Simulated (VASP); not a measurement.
# A slab model of the (0 0 1) face of HfZrC2, part 2 of 4

How does the (0 0 1) face of HfZrC2 behave as a surface? The start is a computed cell from the Materials Project.

VASP 6.6.1; PBE; plane waves and PAW (Hf, C, Zr_sv).

So far. Step 2 (Surface relaxation): The run ended after 8 ionic steps, 0.075 eV below its first step, once the forces on the free atoms met EDIFFG = -0.03.

## 3. Potential and states of the slab

A static run writes the electrostatic potential without exchange and correlation (LVHAR), which is flat in the vacuum and gives the level to count from. The dipole correction cancels the field that unlike faces would set up across the vacuum.

Input file INCAR:

```
SYSTEM = Hf3Zr2C5
PREC = Normal
ENCUT = 400
EDIFF = 1E-06
NELM = 120
ISMEAR = 0
SIGMA = 0.1
LREAL = .FALSE.
ALGO = Fast
GGA = PE
NBANDS = 52
LORBIT = 11
LWAVE = .FALSE.
LCHARG = .TRUE.
IDIPOL = 3
LDIPOL = .TRUE.
DIPOL = 0.5 0.5 0.5
LVHAR = .TRUE.
LVACPOTAV = .TRUE.
LELF = .TRUE.
NEDOS = 1500
```

Input file POSCAR:

```
Hf3Zr2C5
1.0
    3.3062983200      0.0000000000      0.0000000000
    0.0000000000      3.3062983200      0.0000000000
    0.0000000000      0.0000000000     24.3357856000
Hf C Zr
3 5 2
Direct
    0.0000000000      0.0000000000      0.3081881200
    0.0000000000      0.0000000000      0.5000808853
    0.0000000000      0.0000000000      0.6886807373
    0.5000000000      0.5000000000      0.3081881200
    0.0000000000      0.0000000000      0.4040940600
    0.5000000000      0.5000000000      0.5001876514
    0.0000000000      0.0000000000      0.5968898809
    0.5000000000      0.5000000000      0.6927223415
    0.5000000000      0.5000000000      0.4040940600
    0.5000000000      0.5000000000      0.5955733216
```

Input file KPOINTS:

```
Automatic mesh
0
Gamma
6 6 1
0 0 0
```

The projector-augmented-wave data sets are Hf, C and Zr_sv (PBE family, release 64).

Run with:

```sh
$ mpirun -np 2 vasp_std
```

The log of the run:

```text
[banner, memory and clock lines left out]
running    2 mpi-ranks, on    1 nodes
 distrk:  each k-point on    2 cores,    1 groups
 distr:  one band on    1 cores,    2 groups

 POSCAR found type information on POSCAR HfC Zr
 POSCAR found :  3 types and      10 ions
 LDA part: xc-table for (Slater+PW92), standard interpolation
 POSCAR, INCAR and KPOINTS ok, starting setup
 FFT: planning ... GRIDC
 FFT: planning ... GRID_SOFT
 FFT: planning ... GRID
 WAVECAR not read
 entering main loop
       N       E                     dE             d eps       ncg     rms          rms(c)
DAV:   1     0.292966869869E+03    0.29297E+03   -0.22224E+04  1128   0.757E+02
DAV:   2    -0.811724879977E+02   -0.37414E+03   -0.35753E+03  1332   0.227E+02
DAV:   3    -0.115883923405E+03   -0.34711E+02   -0.34101E+02  1600   0.557E+01
DAV:   4    -0.118543298978E+03   -0.26594E+01   -0.26525E+01  1776   0.140E+01
DAV:   5    -0.118686912436E+03   -0.14361E+00   -0.14360E+00  1568   0.201E+00    0.426E+01
RMM:   6    -0.100307594491E+03    0.18379E+02   -0.47904E+01  1171   0.172E+01    0.189E+01
RMM:   7    -0.100549900476E+03   -0.24231E+00   -0.53232E+00  1497   0.691E+00    0.915E+00
RMM:   8    -0.126881730292E+03   -0.26332E+02   -0.46399E+00  1595   0.468E+00    0.204E+01
RMM:   9    -0.101050410218E+03    0.25831E+02   -0.28298E+00  1457   0.384E+00    0.342E+00
RMM:  10    -0.100077197197E+03    0.97321E+00   -0.65462E-01  1597   0.197E+00    0.198E+00
RMM:  11    -0.998827693157E+02    0.19443E+00   -0.19289E-01  1760   0.996E-01    0.141E+00
RMM:  12    -0.997641449782E+02    0.11862E+00   -0.97618E-02  1730   0.687E-01    0.944E-01
RMM:  13    -0.996868701771E+02    0.77275E-01   -0.46597E-02  1682   0.572E-01    0.346E-01
RMM:  14    -0.996767083877E+02    0.10162E-01   -0.20887E-02  1765   0.341E-01    0.185E-01
RMM:  15    -0.996753873737E+02    0.13210E-02   -0.68040E-03  1864   0.183E-01    0.114E-01
RMM:  16    -0.996748137324E+02    0.57364E-03   -0.30483E-03  1776   0.124E-01    0.598E-02
RMM:  17    -0.996749395112E+02   -0.12578E-03   -0.12470E-03  1879   0.755E-02    0.421E-02
RMM:  18    -0.996750597588E+02   -0.12025E-03   -0.51175E-04  1865   0.530E-02    0.268E-02
RMM:  19    -0.996752305627E+02   -0.17080E-03   -0.30845E-04  1830   0.387E-02    0.190E-02
RMM:  20    -0.996753345222E+02   -0.10396E-03   -0.13809E-04  1793   0.249E-02    0.123E-02
WARNING in EDDRMM: call to ZHEGV failed, returncode =   6  3      7
RMM:  21    -0.996755037204E+02   -0.16920E-03   -0.81599E-05  1796   0.196E-02    0.903E-03
WARNING in EDDRMM: call to ZHEGV failed, returncode =   8  4      4
RMM:  22    -0.996756094678E+02   -0.10575E-03   -0.34140E-05  1732   0.125E-02    0.468E-03
RMM:  23    -0.996757329870E+02   -0.12352E-03   -0.20889E-05  1622   0.881E-03    0.355E-03
WARNING in EDDRMM: call to ZHEGV failed, returncode =   8  4      5
WARNING in EDDRMM: call to ZHEGV failed, returncode =   6  3      7
RMM:  24    -0.996758107560E+02   -0.77769E-04   -0.13823E-05  1562   0.676E-03    0.231E-03
RMM:  25    -0.996758323172E+02   -0.21561E-04   -0.54319E-06  1389   0.464E-03    0.173E-03
RMM:  26    -0.996758381419E+02   -0.58248E-05   -0.22937E-06  1250   0.353E-03    0.154E-03
WARNING in EDDRMM: call to ZHEGV failed, returncode =   6  3      8
RMM:  27    -0.996758408083E+02   -0.26663E-05   -0.12381E-06  1163   0.296E-03    0.113E-03
RMM:  28    -0.996758419761E+02   -0.11678E-05   -0.98510E-07  1161   0.269E-03    0.605E-04
RMM:  29    -0.996758422395E+02   -0.26343E-06   -0.71217E-07  1019   0.230E-03
|                                                                             |
|           W    W    AA    RRRRR   N    N  II  N    N   GGGG   !!!           |
|           W    W   A  A   R    R  NN   N  II  NN   N  G    G  !!!           |
|           W    W  A    A  R    R  N N  N  II  N N  N  G       !!!           |
|           W WW W  AAAAAA  RRRRR   N  N N  II  N  N N  G  GGG   !            |
|           WW  WW  A    A  R   R   N   NN  II  N   NN  G    G                |
|           W    W  A    A  R    R  N    N  II  N    N   GGGG   !!!           |
|                                                                             |
|     Did not find any points to average over, which means that no vacuum     |
|     field-free region was found. Please increase the size of  your cell     |
|     in the dimension of the dipole correction to obtain accurate            |
|     workfunction values.                                                    |
|                                                                             |

   1 F= -.99675842E+02 E0= -.99670988E+02  d E =-.970767E-02
```

Run time: 54 s. Hardware: 2 MPI ranks of Intel Xeon Platinum 8259CL at 2.50GHz (Skylake/Cascade Lake), shared host; peak memory 0.34 GiB; 1.8 min of CPU time.

From OUTCAR (step 3):

```text
 Subroutine GETGRP returns: Found  8 space group operations
 (whereof  8 operations were pure point group operations)

The static configuration has the point symmetry C_4v.

 Found     10 irreducible k-points:

   k-points           NKPTS =     10   k-points in BZ     NKDIM =     10   number of bands    NBANDS=     52

   NELECT =      56.0000    total number of electrons

 dipolmoment           0.000000      0.000000      0.023902 electrons x Angstroem

 E-fermi :   1.5027

 k-point     1 :       0.0000    0.0000    0.0000
  band No.  band energies     occupation
    ...
     21       1.3510      1.96804
     22       1.3541      1.96442
     23       1.3541      1.96442
     24       1.3886      1.89323
     25       1.3886      1.89323
     26       1.6136      0.11670
     27       1.6136      0.11670
     28       2.0588      0.00000
     29       2.0588      0.00000
     30       2.0979      0.00000
    ...

 k-point     2 :       0.1667    0.0000    0.0000
  band No.  band energies     occupation
    ...
     24       0.6110      2.00000
     25       0.6397      2.00000
     26       0.7175      2.00000
     27       1.0771      2.00000
     28       1.3211      1.98977
     29       2.3491      0.00000
     30       2.5484      0.00000
     31       3.0523      0.00000
     32       3.1832      0.00000
     33       3.5746      0.00000
    ...

  Total       -5.8442987     -5.8442987     -2.6486243      0.0000000      0.0000000      0.0000000
  in kB      -35.1976398    -35.1976398    -15.9514991      0.0000000      0.0000000      0.0000000
  external PRESSURE =     -28.7822595 kB  Pullay stress =       0.0000000 kB

 POSITION                                       TOTAL-FORCE (eV/Angst)
 -----------------------------------------------------------------------------------
      0.00000      0.00000      7.50000         0.000000      0.000000      1.387642
      0.00000      0.00000     12.16986         0.000000      0.000000     -0.024746
      0.00000      0.00000     16.75959         0.000000      0.000000     -0.012433
      1.65315      1.65315      7.50000         0.000000      0.000000     -0.739520
      0.00000      0.00000      9.83395        -0.000000      0.000000     -0.668800
      1.65315      1.65315     12.17246         0.000000     -0.000000     -0.025631
      0.00000      0.00000     14.52578         0.000000      0.000000     -0.011629
      1.65315      1.65315     16.85794         0.000000      0.000000     -0.010079
      1.65315      1.65315      9.83395         0.000000     -0.000000      0.111777
      1.65315      1.65315     14.49374         0.000000      0.000000     -0.006581
 -----------------------------------------------------------------------------------
    total drift:                                0.000000      0.000000      0.001894

  FREE ENERGIE OF THE ION-ELECTRON SYSTEM (eV)
  ---------------------------------------------------
  free  energy   TOTEN  =       -99.6758422395 eV

  energy  without entropy=      -99.6661345692  energy(sigma->0) =      -99.67098840

 vacuum level on the upper side and lower side of the slab         5.747         5.351

 total charge
# of ion       s       p       d       tot
------------------------------------------
    1        0.477   0.627   2.097   3.201
    2        0.488   0.737   2.235   3.459
    3        0.488   0.650   2.159   3.296
    4        0.882   1.447   0.000   2.328
    5        0.882   1.498   0.000   2.380
    6        0.879   1.504   0.000   2.382
    7        0.883   1.513   0.000   2.396
    8        0.883   1.439   0.000   2.322
    9        2.178   6.048   1.629   9.855
   10        2.179   6.049   1.636   9.864
--------------------------------------------------
tot         10.218  21.511   9.755  41.484

[... 5 parts as in an earlier step ...]

[... 6 further parts left out ...]
```

Numbers from this step:

| Quantity | Value |
| --- | --- |
| electronic cycles | 29 |
| DOS at the Fermi level | 2.046 states/eV/cell |
| dipole moment | 0, 0, 0.02390 e·Å |
| vacuum levels | 5.747, 5.351 eV |
| work functions of the upper and lower face | 4.244, 3.848 eV |

The density of states has structure finer than the step of the table below, so its rows give means over 0.5 eV, whole bins alone (the curve runs from -12.0 to 7.97 eV). Peaks (eV: height): total -2.33: 19.7, 3.66: 11.3, 5.10: 15.7, 5.61: 13.9; Hf p -9.26: 0.378, -8.79: 0.393, -2.38: 1.24, -1.07: 0.578; Hf d 4.42: 4.19, 4.68: 4.74, 5.10: 5.75, 6.03: 5.30; C s -10.65: 0.505, -9.85: 2.69, -9.21: 3.45, -8.79: 3.10; C p -3.52: 1.51, -2.29: 4.97, -1.07: 2.80, 5.14: 1.32.

Table of density of states by energy, zero at the Fermi level; means over each step; values in states/eV/cell:

```
energy (eV)   total     Hf p     Hf d      C s      C p     Zr d
      -11.5   0.108   6.8e-4   2.1e-4   0.0363   6.7e-5        0
      -11.0   0.529   0.0108  0.00107    0.183  0.00175   4.2e-4
      -10.5   0.877   0.0268  0.00622    0.315  0.00350  0.00337
      -10.0    3.41    0.114    0.163     1.34   0.0119    0.111
       -9.5    5.40    0.200    0.407     2.26   0.0155    0.259
       -9.0    5.90    0.288    0.552     2.57   0.0166    0.172
       -8.5    3.30    0.233    0.269     1.46   0.0118   0.0507
       -8.0   0.469   0.0564   0.0134    0.218  0.00114  0.00293
       -7.5  7.9e-5   5.2e-6        0   3.6e-5        0        0
       -7.0       0        0        0        0        0        0
       -6.5       0        0        0        0        0        0
       -6.0  4.8e-4        0   4.2e-5        0   6.6e-5   4.3e-5
       -5.5   0.222  0.00221   0.0208  0.00122   0.0387   0.0210
       -5.0   0.698   0.0212   0.0684  0.00589    0.127   0.0676
       -4.5    2.57   0.0606    0.340   0.0538    0.489    0.221
       -4.0    3.21    0.117    0.420   0.0217    0.655    0.275
       -3.5    5.56    0.223    0.803    0.100     1.22    0.489
       -3.0    3.21    0.187    0.467   0.0373    0.731    0.265
       -2.5    10.9    0.722     1.98   0.0526     2.74     1.38
       -2.0    13.8    0.726     2.84   0.0444     3.47     1.65
       -1.5    8.36    0.372     2.13   0.0288     2.01    0.747
       -1.0    6.99    0.377     1.49   0.0308     1.92    0.554
       -0.5    2.97    0.185    0.625  0.00386    0.878    0.158
        0.0    2.36    0.127    0.626  0.00184    0.579    0.184
        0.5   0.537   0.0217    0.104   5.7e-4    0.130   0.0776
        1.0    2.79   0.0484    0.702   0.0141    0.442    0.594
        1.5    2.49   0.0388    0.910  0.00955    0.293    0.379
        2.0    5.56    0.104     1.71   0.0347    0.514     1.17
        2.5    3.35   0.0736    0.947   0.0270    0.229    0.778
        3.0    4.98   0.0932     1.43   0.0375    0.445     1.22
        3.5    6.33   0.0842     2.21   0.0377    0.652     1.44
        4.0    6.60    0.126     2.48   0.0606    0.567     1.14
        4.5    8.64   0.0854     3.80   0.0685    0.551     1.79
        5.0    11.0    0.106     4.17   0.0888    0.889     3.22
        5.5    9.81   0.0526     3.33   0.0702    0.947     2.60
        6.0    9.47   0.0626     4.21   0.0814    0.795     2.46
        6.5    7.16    0.122     2.74    0.114    0.524     1.17
        7.0    3.05   0.0765    0.892    0.122    0.176    0.477
        7.5    3.58   0.0791    0.549    0.207    0.338     1.05
```

The planar average of the electrostatic potential oscillates, so the rows of the table below give means over windows of 2.23 Å about each position, cut where the curve ends. Its maxima inside the range that stand out by 2 % of the span (Å: eV): 8.7: -0.441, 11.0: -0.520, 13.4: -0.589, 15.6: -0.750. Its minima: 7.5: -11.5, 9.8: -19.3, 12.2: -11.8, 14.5: -19.3, 16.7: -11.3.

Zero at the Fermi level. Planar average of the electrostatic potential against height; means over each step:

```csv
height (Å),planar average of the electrostatic potential (eV)
1.11,3.87
3.34,3.85
5.57,2.64
7.80,-6.04
10.03,-10.1
12.26,-6.25
14.49,-10.2
16.72,-5.88
18.95,3.60
21.18,4.25
23.41,4.25
```

Density of states in the PAW spheres, an atom over height of the layer and energy from the Fermi level.

Ten even steps from '_' (0.00 states/eV) to '@' (1.56 states/eV), each cell a mean:
```
____________
..______....
..______::..
::......--::
--..::::++--
++..::::%%++
**++++++##--
==**@@**++..
....::....__
....::..::..
::::::::--..
..........__
..........__
____..______
____________
____________
____________
____________
____________
____________
____________
____________
```
Columns: height of the layer (Å) from 7.5 to 16.9 (not evenly spaced); rows upwards: energy from the Fermi level (eV) from -7.9 to 0.5.

Force by atom:

| atom | x (eV/Å) | y (eV/Å) | z (eV/Å) | size |
| --- | --- | --- | --- | --- |
| Hf1 | 0.00 | 0.00 | 1.39 | 1.39 |
| Hf2 | 0.00 | 0.00 | -0.02 | 0.02 |
| Hf3 | 0.00 | 0.00 | -0.01 | 0.01 |
| C4 | 0.00 | 0.00 | -0.74 | 0.74 |
| C5 | 0.00 | 0.00 | -0.67 | 0.67 |
| C6 | 0.00 | 0.00 | -0.03 | 0.03 |
| C7 | 0.00 | 0.00 | -0.01 | 0.01 |
| C8 | 0.00 | 0.00 | -0.01 | 0.01 |
| Zr9 | 0.00 | 0.00 | 0.11 | 0.11 |
| Zr10 | 0.00 | 0.00 | -0.01 | 0.01 |

ELF in the ca plane at fractional y = 0.000, with atoms of Hf and C within 0.2 Å of it. It is the smooth field of the valence electrons, not physical close to the nuclei.

Ten even steps from '0' (0.00) to '9' (0.80), each cell a mean:
```
00000000000000000027984797200002698479820000
00000001000000000016999996100001599999610000
00000011000111111014678864100001467886410011
00000004001233322222334333222222233433322223
00000002111233333222222222222222222222222333
00000012001122111113566653211111356665311111
00000001000000000015899985100001489998510000
00000001000000000027997997200001699789720000
00000002000000000038960597300002796059830000
```
Columns run along c (16.0 Å, from fractional 0.08 to 0.73 of the cell), rows up along a (3.3 Å). Atoms in or near the plane, at fractional coordinates: Hf at (0.31, 0.00), Hf at (0.50, 0.00), Hf at (0.69, 0.00), C at (0.40, 0.00), C at (0.60, 0.00).

Electrostatic potential energy in the ca plane at fractional y = 0.000, with atoms of Hf and C within 0.2 Å of it. With pseudopotentials it is smooth inside the atoms' cores, unlike the true potential.

Ten even steps from '0' (-28 eV) to '9' (5 eV), each cell a mean:
```
99999999999874200257600067420025760017631013
99999999999986422468864688642246886468753235
99999999999988655689998999865678998899876567
99999999999999888899999999988889999999998889
99999999999999988999999999998899999999999899
99999999999998777889999999877788999999987778
99999999999987544578987898754457998789864446
99999999999875211358720377521136872037742124
99999999999864100147504057410025740406630003
```
Columns run along c (16.0 Å, from fractional 0.08 to 0.73 of the cell; values clipped at the 3rd and 97th percentile), rows up along a (3.3 Å). Atoms in or near the plane, at fractional coordinates: Hf at (0.31, 0.00), Hf at (0.50, 0.00), Hf at (0.69, 0.00), C at (0.40, 0.00), C at (0.60, 0.00).

Valence density in the ca plane at fractional y = 0.000, with atoms of Hf and C within 0.2 Å of it. It is the smooth field of the valence electrons, not physical close to the nuclei.

Ten even steps from '0' (0.0 e/Å³) to '9' (1.6 e/Å³), each cell a mean:
```
00000000000000110012599842111111259984210111
00000000000000011111356521111111135642111110
00000000000000011001122211001100112221101110
00000000000000011000011100001100011110000110
00000000000000011000011100001100001110000110
00000000000000011000111110001000011111000110
00000000000000011001234321001100123432101110
00000000000000111012479731111111247873210111
00000000000001210012599952111111269995210122
```
Columns run along c (16.0 Å, from fractional 0.08 to 0.73 of the cell), rows up along a (3.3 Å). Atoms in or near the plane, at fractional coordinates: Hf at (0.31, 0.00), Hf at (0.50, 0.00), Hf at (0.69, 0.00), C at (0.40, 0.00), C at (0.60, 0.00).

The map of layer states is cut here 0.5 eV above the Fermi level, so it leaves out the states above that.

The vacuum level lies 4.24 eV above the Fermi level at the upper face; the two faces differ by 0.40 eV, the step that the slab's dipole of 0.024 e·Å makes.

VASP counts the dipole in electrons times Å, so a positive number points the physical dipole along −c.

The program found no field-free point at its default tolerance, but its printed level agrees with the flat part of the planar average.

On this mesh the fine structure of the density of states is sampling noise, and high empty states may be cut by the number of bands.

[end of part 2 of 4]

[Lines on the potential files, build, host, timing and source positions are cut from VASP's logs without a mark.]

[Logs are printed without paths, hosts, clocks, repeated set-up lines and the standing remarks that a program may print on its own settings, such as how far it seeks lower states.]

[Hosts, paths, dates, database ids (printed as entryN), source tags and the programs' standing remarks are cut or masked in the printed files.]

[In band tables of VASP the shares of atoms and orbitals are scaled to a sum of 1 inside the atoms' spheres.]

[Runs that stopped without an error message from VASP are left out.]
